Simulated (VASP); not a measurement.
# YAu (Pm-3m) in VASP: further runs

Runs on YAu. Level: r2SCAN. Tasks: single point.

Everything below comes from runs of VASP 6.6.1. Logs are shortened: lines on timing, memory, paths and dates and some standing lists are left out, and cuts for length are marked.

## (1) The cell of the first run

Symmetry: Pm-3m, No. 221, cubic system. The conventional cell has a = 3.586 Å, b = 3.586 Å, c = 3.586 Å, α = 90.00°, β = 90.00°, γ = 90.00°. Within 4.1 Å of Y (site symmetry m-3m) lie 8 Au at 3.11 Å and 6 Y at 3.59 Å. Within 4.1 Å of Au (site symmetry m-3m) lie 8 Y at 3.11 Å and 6 Au at 3.59 Å.

## (2) Single point, r2SCAN

The input, POSCAR:

```
YAu
1.0
    3.5862936900      0.0000000000      0.0000000000
    0.0000000000      3.5862936900      0.0000000000
    0.0000000000      0.0000000000      3.5862936900
Y Au
1 1
Direct
    0.5000000000      0.5000000000      0.5000000000
    0.0000000000      0.0000000000      0.0000000000
```

The input, INCAR.step1:

```
SYSTEM = YAu
  PREC = Accurate
  ENCUT = 520
  ISMEAR = -1
  SIGMA = 0.1
  LREAL = .False.
  LASPH = .True.
  NELM = 60
  NBANDS = 18
  GGA = PE
  ALGO = Normal
  EDIFF = 1E-4
  LWAVE = .True.
  LCHARG = .False.
```

The input, INCAR.step2:

```
SYSTEM = YAu
  PREC = Accurate
  ENCUT = 520
  EDIFF = 1E-6
  ISMEAR = -1
  SIGMA = 0.1
  LREAL = .False.
  LASPH = .True.
  NELM = 60
  ALGO = Normal
  ISIF = 2
  LWAVE = .False.
  LCHARG = .False.
  METAGGA = R2SCAN
  LMIXTAU = .True.
  NBANDS = 18
  ISTART = 1
```

The input, KPOINTS:

```
regular mesh
0
Gamma
  9 9 9
  0 0 0
```

Potentials or basis: VASP PAW PBE potentials, release 64 (Y_sv, Au).

On the command line:

```
$ cat potpaw_PBE.64/Y_sv/POTCAR potpaw_PBE.64/Au/POTCAR > POTCAR
$ cp INCAR.step1 INCAR
$ mpirun -np 1 vasp_std > vasp.out
$ cp INCAR.step2 INCAR
$ mpirun -np 1 vasp_std > vasp.out
```

OUTCAR:

```text
SYSTEM = YAu
   PREC = Accurate
   ENCUT = 520
   EDIFF = 1E-6
   ISMEAR = -1
   LREAL = .False.
   LASPH = .True.
   NELM = 60
   ISIF = 2
   METAGGA = R2SCAN
   ISTART = 1

 ion  position               nearest neighbor table
   1  0.500  0.500  0.500-   2 3.11   2 3.11   2 3.11   2 3.11   2 3.11   2 3.11   2 3.11   2 3.11

   2  0.000  0.000  0.000-   1 3.11   1 3.11   1 3.11   1 3.11   1 3.11   1 3.11   1 3.11   1 3.11

  LATTYP: Found a simple cubic cell.
 ALAT       =     3.5862936900

  Lattice vectors:

 A1 = (   3.5862936900,   0.0000000000,   0.0000000000)
 A2 = (   0.0000000000,   3.5862936900,   0.0000000000)
 A3 = (   0.0000000000,   0.0000000000,   3.5862936900)

Analysis of symmetry for initial positions (statically):
=====================================================================
 Subroutine PRICEL returns:
 Original cell was already a primitive cell.

 Routine SETGRP: Setting up the symmetry group for a
 simple cubic supercell.

 Subroutine GETGRP returns: Found 48 space group operations
 (whereof 48 operations were pure point group operations)
 out of a pool of 48 trial point group operations.

The static configuration has the point symmetry O_h .

Analysis of symmetry for dynamics (positions and initial velocities):
=====================================================================
 Subroutine PRICEL returns:
 Original cell was already a primitive cell.

 Routine SETGRP: Setting up the symmetry group for a
 simple cubic supercell.

 Subroutine GETGRP returns: Found 48 space group operations
 (whereof 48 operations were pure point group operations)
 out of a pool of 48 trial point group operations.

The dynamic configuration has the point symmetry O_h .

 Subroutine INISYM returns: Found 48 space group operations
 (whereof 48 operations are pure point group operations),
 and found     1 'primitive' translations

----------------------------------------------------------------------------------------

                                     Primitive cell

  volume of cell :      46.1251

  direct lattice vectors                    reciprocal lattice vectors
     3.586293690  0.000000000  0.000000000     0.278839405  0.000000000  0.000000000
[... 80 lines left out ...]
   ISPIN  =      1    spin polarized calculation?
   LNONCOLLINEAR =      F non collinear calculations
   LSORBIT =      F    spin-orbit coupling
   LASPH  =      T    aspherical Exc in radial PAW
   ENCUT  =  520.0 eV  38.22 Ry    6.18 a.u.   6.67  6.67  6.67*2*pi/ulx,y,z
   NELM   =     60;   NELMIN=  2; NELMDL=  0     # of ELM steps
   EDIFF  = 0.1E-05   stopping-criterion for ELM
   LREAL  =      F    real-space projection
   EDIFFG = 0.1E-04   stopping-criterion for IOM
   NSW    =      0    number of steps for IOM
   IBRION =     -1    ionic relax: 0-MD 1-quasi-New 2-CG
   NFREE  =      0    steps in history (QN), initial steepest desc. (CG)
   ISIF   =      2    stress and relaxation
   ISYM   =      2    0-nonsym 1-usesym 2-fastsym
   POTIM  = 0.5000    time-step for ionic-motion
   TEBEG  =    0.0;   TEEND  =   0.0 temperature during run
   PSTRESS=    0.0 pullay stress
   NELECT =      22.0000    total number of electrons
   NUPDOWN=      -1.0000    fix difference up-down
   EMIN   =  10.00;   EMAX   =-10.00  energy-range for DOS
   EFERMI =   0.00;   METHOD = LEGACY
   ISMEAR =    -1;   SIGMA  =   0.10  broadening in eV -4-tet -1-fermi 0-gaus
   EFERMI_NEDOS =   21; number of points for ismear=-14 and -15
   IALGO  =     38    algorithm
   IMIX   =      4    mixing-type and parameters
     AMIX     =   0.40;   BMIX     =  1.00
     AMIX_MAG =   1.60;   BMIX_MAG =  1.00
  volume/ion in A,a.u.               =      23.06       155.63
  Fermi-wavevector in a.u.,A,eV,Ry     =   1.279096  2.417141 22.260316  1.636087
  Thomas-Fermi vector in A             =   2.411601
   LORBIT       =      0    0 simple, 1 ext, 2 COOP (PROOUT), +10 PAW based schemes
   METAGGA = R2SCAN    functional components
   LHFCALC =     F    Hartree Fock is set to
   AEXX    =    0.0000 exact exchange contribution
   IVDW    =     0    specifies the selected vdW correction
   LEPSILON=     F    determine dielectric tensor
   LRPA    =     F    only Hartree local field effects (RPA)
 non-spin polarized calculation
  energy-cutoff  :      520.00
  volume of cell :       46.13
 maximum number of plane-waves:      1264
 NGX is ok and might be reduce to    28
   NGX = 13   NGY = 13   NGZ = 13

 number of electron      21.9999996 magnetization

 Free energy of the ion-electron system (eV)
  ---------------------------------------------------
  ext. energy  EPLUGINS =         0.00000000
  ---------------------------------------------------
  free energy    TOTEN  =       -72.78169352 eV

  energy without entropy =      -72.74413703  energy(sigma->0) =      -72.76291527

 E-fermi :   6.1370     XC(G=0): -11.7426

 val. band max:        6.0796211914   @ k =   0.4444   0.4444   0.0000
 cond. band min:       6.1901504937   @ k =   0.3333   0.3333   0.2222
 fundamental gap:      0.1105293023
 Fermi energy:         6.1370435790

 k-point     1 :       0.0000    0.0000    0.0000
  band No.  band energies     occupation
      1     -38.5350      2.00000
      2     -17.7219      2.00000
      3     -17.7219      2.00000
      4     -17.7219      2.00000
      5      -1.6851      2.00000
      6       0.2745      2.00000
[... 481 lines left out ...]
      5       0.3294      2.00000
      6       0.5240      2.00000
[... 10 lines left out ...]
     17      13.0043      0.00000
     18      15.1419      0.00000

 [... further k-points ...]

------------------------ aborting loop because EDIFF is reached ----------------------------------------

  FORCE on cell =-STRESS in cart. coord.  units (eV):
  Direction    XX          YY          ZZ          XY          YZ          ZX
  --------------------------------------------------------------------------------------
  -------------------------------------------------------------------------------------
  Total       -0.0124795     -0.0124795     -0.0124795      0.0000000      0.0000000      0.0000000
  in kB       -0.4334816     -0.4334816     -0.4334816      0.0000000      0.0000000      0.0000000
  external PRESSURE =      -0.4334816 kB  Pullay stress =       0.0000000 kB

 VOLUME and BASIS-vectors are now :
 -----------------------------------------------------------------------------
  energy-cutoff  :      520.00
  volume of cell :       46.13
      direct lattice vectors                 reciprocal lattice vectors
     3.586293690  0.000000000  0.000000000     0.278839405  0.000000000  0.000000000
     0.000000000  3.586293690  0.000000000     0.000000000  0.278839405  0.000000000
     0.000000000  0.000000000  3.586293690     0.000000000  0.000000000  0.278839405

 POSITION                                       TOTAL-FORCE (eV/Angst)
 -----------------------------------------------------------------------------------
      1.79315      1.79315      1.79315         0.000000      0.000000      0.000000
      0.00000      0.00000      0.00000         0.000000      0.000000      0.000000
 -----------------------------------------------------------------------------------
    total drift:                               -0.000000      0.000000      0.000000

  FREE ENERGIE OF THE ION-ELECTRON SYSTEM (eV)
  ---------------------------------------------------
  free  energy   TOTEN  =       -72.7816935198 eV

  energy  without entropy=      -72.7441370266  energy(sigma->0) =      -72.76291527
```

OUTCAR.step1:

```text
SYSTEM = YAu
   PREC = Accurate
   ENCUT = 520
   ISMEAR = -1
   LREAL = .False.
   LASPH = .True.
[... 726 lines left out ...]
      1.79315      1.79315      1.79315         0.000000      0.000000      0.000000
      0.00000      0.00000      0.00000         0.000000      0.000000      0.000000
 -----------------------------------------------------------------------------------
    total drift:                               -0.000000      0.000000      0.000000

  FREE ENERGIE OF THE ION-ELECTRON SYSTEM (eV)
  ---------------------------------------------------
  free  energy   TOTEN  =       -11.4285322162 eV

  energy  without entropy=      -11.3870942837  energy(sigma->0) =      -11.40781325
```

It took 48 s on 1 thread of Intel Xeon 6975P-C (Granite Rapids), shared host; peak memory 0.2 GiB.

Results:

```
Free energy            : -72.7817 eV
Pressure               : 0.0 GPa
Band gap on the k mesh : zero (bands 11 and 12 overlap by 2.73 eV)
```

Levels at points of the mesh, in eV from the Fermi level:
```tsv
k point	band 8	band 9	band 10	band 11	band 12	band 13	band 14	band 15
(0.00, 0.00, 0.00)	-4.63	-4.63	-4.63	1.17	1.17	4.68	4.68	4.68
```

Caveat: the PAW data sets were made with another functional, which shifts forces and pressure a little; spin-orbit coupling is left out, which moves the levels of the heavy elements.

## (3) Single point, r2SCAN

This run uses another cell than the first one, of 23.52 Å³/atom.

The input, POSCAR:

```
YAu
1.0
    3.6100446700      0.0000000000      0.0000000000
    0.0000000000      3.6100446700      0.0000000000
    0.0000000000      0.0000000000      3.6100446700
Y Au
1 1
Direct
    0.5000000000      0.5000000000      0.5000000000
    0.0000000000      0.0000000000      0.0000000000
```

The input, INCAR.step1:

```
SYSTEM = YAu
ALGO = Normal
EDIFF = 1E-4
ENCUT = 520
GGA = PE
ISMEAR = -1
LASPH = .True.
LCHARG = .False.
LREAL = .False.
LWAVE = .True.
NBANDS = 18
NELM = 100
PREC = Accurate
SIGMA = 0.1
```

The input, INCAR.step2:

```
SYSTEM = YAu
ALGO = Normal
EDIFF = 1E-6
ENCUT = 520
ISIF = 2
ISMEAR = -1
ISTART = 1
LASPH = .True.
LCHARG = .False.
LMIXTAU = .True.
LREAL = .False.
LWAVE = .False.
METAGGA = R2SCAN
NBANDS = 18
NELM = 100
PREC = Accurate
SIGMA = 0.1
```

The input, KPOINTS:

```
k-points
0
Gamma
  9 9 9
  0 0 0
```

Potentials or basis: VASP PAW PBE potentials, release 64 (Y_sv, Au).

On the command line:

```
$ cat potpaw_PBE.64/Y_sv/POTCAR potpaw_PBE.64/Au/POTCAR > POTCAR
$ cp INCAR.step1 INCAR
$ mpirun -np 1 vasp_std > vasp.out
$ cp INCAR.step2 INCAR
$ mpirun -np 1 vasp_std > vasp.out
```

Run time: 47 s. Hardware: 1 thread of Intel Xeon 6975P-C (Granite Rapids), shared host; peak memory 0.2 GiB.

Results (log left out):

```yaml
Free_energy: -72.7765 eV
Pressure: -1.8 GPa
Band_gap_on_the_k_mesh: zero (bands 11 and 12 overlap by 2.66 eV)
```

Levels at points of the mesh, in eV from the Fermi level:
```csv
k point,band 8,band 9,band 10,band 11,band 12,band 13,band 14,band 15
"(0.00, 0.00, 0.00)",-4.57,-4.57,-4.57,1.15,1.15,4.58,4.58,4.58
```

Caveat: the PAW data sets were made with another functional, which shifts forces and pressure a little; spin-orbit coupling is left out, which moves the levels of the heavy elements.

(Part 1 of 3 ends here.)

The gap in the log of VASP goes by the Fermi energy; the results here count the filled bands.